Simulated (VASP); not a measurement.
# Relaxed cell of SrAs2Pd2: a test of cutoff and mesh, part 2 of 2

How far does the relaxed cell of SrAs2Pd2 depend on cutoff and k mesh? The starting structure is a computed structure from the Materials Project. The first relaxation on each setting starts from this cell expanded by 3 % in volume.

VASP 6.6.1.

Results so far: reference 19.44 Å³ an atom; a cutoff of 250 eV 19.20 Å³ an atom; a 5×5×5 mesh 19.38 Å³ an atom.

### 5. Relaxation with a cutoff of 600 eV

Level of this step: PBEsol; plane waves and PAW (Pd, Sr_sv, As) (VASP).

Against step 2 the input has ENCUT = 600. This run starts from the cell of an earlier relaxation, which isn't shown; the restart sets up the plane waves anew.

Input file INCAR:

```
SYSTEM = SrAs2Pd2
PREC = Accurate
ENCUT = 600
EDIFF = 1E-06
NELM = 100
ISMEAR = 1
SIGMA = 0.15
LREAL = .FALSE.
ALGO = Normal
GGA = PS
NBANDS = 26
LASPH = .TRUE.
LORBIT = 11
LWAVE = .FALSE.
LCHARG = .FALSE.
KPAR = 8
IBRION = 2
NSW = 50
ISIF = 3
EDIFFG = -0.006
```

Input file POSCAR:

```
SrAs2Pd2
1.0
   -2.1797654299      2.1797654299      5.1129203411
    2.1797654299     -2.1797654299      5.1129203411
    2.1797654299      2.1797654299     -5.1129203411
Pd Sr As
2 1 2
Direct
    0.2500000000      0.7500000000      0.5000000000
    0.7500000000      0.2500000000      0.5000000000
    0.0000000000      0.0000000000      0.0000000000
    0.3754524626      0.3754524626      0.0000000000
    0.6245475374      0.6245475374      0.0000000000
```

Input file KPOINTS:

```
Automatic mesh
0
Gamma
10 10 10
0 0 0
```

Potentials, in the order of the species: Pd, Sr_sv and As (PBE family, release 64).

Run with:

```console
> mpirun -np 8 vasp_std
```

The program printed:

```text
[... set-up lines as in an earlier step ...]
 entering main loop
       N       E                     dE             d eps       ncg     rms          rms(c)
DAV:   1     0.243631495483E+03    0.24363E+03   -0.21139E+04  5304   0.161E+03
DAV:   2    -0.152705209088E+02   -0.25890E+03   -0.25171E+03  5734   0.311E+02
DAV:   3    -0.282499771543E+02   -0.12979E+02   -0.12787E+02  7138   0.620E+01
DAV:   4    -0.286356263238E+02   -0.38565E+00   -0.38482E+00  7878   0.918E+00
[...]
DAV:  11    -0.279629214672E+02   -0.18765E-04   -0.23473E-04  7450   0.107E-01    0.312E-02
DAV:  12    -0.279629194967E+02    0.19705E-05   -0.25756E-05  6148   0.401E-02    0.628E-03
DAV:  13    -0.279629199024E+02   -0.40572E-06   -0.25910E-06  5528   0.930E-03
   1 F= -.27962920E+02 E0= -.27962893E+02  d E =-.279629E+02
[...]
reached required accuracy - stopping structural energy minimisation
```

Wall time 40 s (8 MPI ranks of Intel Xeon 6975P-C (Granite Rapids), shared host); peak memory 4.6 GiB.

Parts of OUTCAR (step 5):

```text
  Total        0.0011208      0.0011208      0.0054559      0.0000000      0.0000000     -0.0000000
  in kB        0.0184790      0.0184790      0.0899560      0.0000000      0.0000000     -0.0000000
  external PRESSURE =       0.0423047 kB  Pullay stress =       0.0000000 kB

 POSITION                                       TOTAL-FORCE (eV/Angst)
 -----------------------------------------------------------------------------------
      2.17977     -0.00000      2.55646        -0.000000     -0.000000      0.000000
     -0.00000      2.17977      2.55646        -0.000000     -0.000000      0.000000
      0.00000      0.00000      0.00000        -0.000000     -0.000000      0.000000
      0.00000      0.00000      3.83932        -0.000000     -0.000000      0.002732
      0.00000      0.00000      6.38652         0.000000      0.000000     -0.002732
 -----------------------------------------------------------------------------------
    total drift:                                0.000000     -0.000000      0.000000

  FREE ENERGIE OF THE ION-ELECTRON SYSTEM (eV)
  ---------------------------------------------------
  free  energy   TOTEN  =       -27.9629199024 eV

  energy  without entropy=      -27.9628392727  energy(sigma->0) =      -27.96289303

[... 2 parts as in an earlier step ...]

[... 2 further parts left out ...]
[key lines of the parts left out:]
E-fermi :   6.6592
```

With a cutoff of 600 eV the cell ends at 19.435 Å³ an atom, -0.02 % from the reference.

### 6. Relaxation with a 14×14×14 mesh

Against step 2 the input has a 14×14×14 mesh. This run starts from the cell of an earlier relaxation, which isn't shown; the restart sets up the plane waves anew.

INCAR: that of step 5 with these lines changed.

```diff
@@ -2,3 +2,3 @@
 PREC = Accurate
-ENCUT = 600
+ENCUT = 450
 EDIFF = 1E-06
```

Input file POSCAR:

```
SrAs2Pd2
1.0
   -2.1798744665      2.1798744665      5.1156050821
    2.1798744665     -2.1798744665      5.1156050821
    2.1798744665      2.1798744665     -5.1156050821
Pd Sr As
2 1 2
Direct
    0.2500000000      0.7500000000      0.5000000000
    0.7500000000      0.2500000000      0.5000000000
    0.0000000000      0.0000000000      0.0000000000
    0.3754093949      0.3754093949      0.0000000000
    0.6245906051      0.6245906051      0.0000000000
```

Input file KPOINTS:

```
Automatic mesh
0
Gamma
14 14 14
0 0 0
```

Run with:

```console
> mpirun -np 8 vasp_std
```

The program printed:

```text
[... set-up lines as in an earlier step ...]
 entering main loop
       N       E                     dE             d eps       ncg     rms          rms(c)
DAV:   1     0.203069755572E+03    0.20307E+03   -0.17866E+04 12688   0.128E+03
DAV:   2    -0.178310832999E+02   -0.22090E+03   -0.21504E+03 14072   0.274E+02
DAV:   3    -0.283642074500E+02   -0.10533E+02   -0.10396E+02 18172   0.543E+01
DAV:   4    -0.286344776638E+02   -0.27027E+00   -0.26973E+00 18280   0.757E+00
[...]
DAV:  11    -0.279618731928E+02   -0.19440E-04   -0.22394E-04 17714   0.103E-01    0.310E-02
DAV:  12    -0.279618713329E+02    0.18598E-05   -0.26300E-05 14792   0.401E-02    0.597E-03
DAV:  13    -0.279618716815E+02   -0.34860E-06   -0.26037E-06 13256   0.955E-03
   1 F= -.27961872E+02 E0= -.27961875E+02  d E =-.279619E+02
[...]
2 F= -.27961883E+02 E0= -.27961887E+02  d E =-.111153E-04
[...]
3 F= -.27961883E+02 E0= -.27961888E+02  d E =-.113701E-04
[...]
4 F= -.27961885E+02 E0= -.27961890E+02  d E =-.131484E-04
[...]
5 F= -.27961881E+02 E0= -.27961881E+02  d E =0.363531E-05
 trial-energy change:    0.000004  1 .order   -0.000004   -0.000023    0.000015
 step:   0.3379(harm=  0.6086)  dis= 0.00013  next Energy=   -27.961888 (dE=-0.360E-05)
 reached required accuracy - stopping structural energy minimisation
```

Wall time 2.8 min (8 MPI ranks); peak memory 5.7 GiB.

Parts of OUTCAR (step 6):

```text
  Total       -0.0236474     -0.0236474     -0.0121178      0.0000000      0.0000000      0.0000000
  in kB       -0.3897245     -0.3897245     -0.1997092      0.0000000      0.0000000      0.0000000
  external PRESSURE =      -0.3263861 kB  Pullay stress =       0.0000000 kB

 POSITION                                       TOTAL-FORCE (eV/Angst)
 -----------------------------------------------------------------------------------
      2.17976      0.00000      2.55757         0.000000      0.000000     -0.000000
      0.00000      2.17976      2.55757         0.000000      0.000000      0.000000
      2.17976      2.17976     -5.11514         0.000000      0.000000     -0.000000
      0.00000      0.00000      3.84118         0.000000      0.000000     -0.001107
      0.00000      0.00000      6.38909        -0.000000     -0.000000      0.001107
 -----------------------------------------------------------------------------------
    total drift:                               -0.000000     -0.000000      0.000000

  FREE ENERGIE OF THE ION-ELECTRON SYSTEM (eV)
  ---------------------------------------------------
  free  energy   TOTEN  =       -27.9618811947 eV

  energy  without entropy=      -27.9618801565  energy(sigma->0) =      -27.96188085

[... 1 part as in an earlier step ...]

[... 3 further parts left out ...]
[key lines of the parts left out:]
E-fermi :   6.6574
```

With a 14×14×14 mesh the cell ends at 19.443 Å³ an atom, +0.03 % from the reference.

### 7. All runs side by side

```
               run  volume (Å³/atom)  change (%)  pressure left (GPa)  core minutes
         reference            19.438           -                  0.0          18.9
a cutoff of 250 eV            19.202       -1.21                 0.01          10.9
      a 5×5×5 mesh            19.381       -0.29                 0.01          7.44
a cutoff of 600 eV            19.435       -0.02                  0.0          29.5
   a 14×14×14 mesh            19.443        0.03                -0.03          58.4
```

Core minutes are wall time times ranks, summed over the relaxations behind a row (those for a bulk modulus apart), on shared hosts.

### 8. Results

* volume of the reference: 19.44 Å³/atom
* volume against the reference, a cutoff of 250 eV: -1.21 %
* volume against the reference, a 5×5×5 mesh: -0.29 %
* volume against the reference, a cutoff of 600 eV: -0.02 %
* volume against the reference, a 14×14×14 mesh: +0.03 %

What this shows: The volume moves most with a cutoff of 250 eV: -1.21 % against the reference (450 eV, 10×10×10 mesh). On finer settings it changes by -0.02 % with a cutoff of 600 eV and +0.03 % with a 14×14×14 mesh. The relaxations stop with up to 0.03 GPa left, which at a bulk modulus of 50 GPa, to name a scale, is 0.07 % of the volume, and more along a soft axis. That understates it: a restart alone still moved the volume by up to 0.6 %. A cell that shrinks at the lower cutoff is the usual mark of Pulay stress, the error that a plane-wave basis makes when it is kept while the volume changes. Further runs on this material are not shown.

[Lines on the potential files, build, host, timing and source positions are cut from VASP's logs without a mark.]

[Logs are printed without paths, hosts, clocks, repeated set-up lines and the standing remarks that a program may print on its own settings, such as how far it seeks lower states.]

[Hosts, paths, dates, database ids (printed as entryN), source tags and the programs' standing remarks are cut or masked in the printed files.]
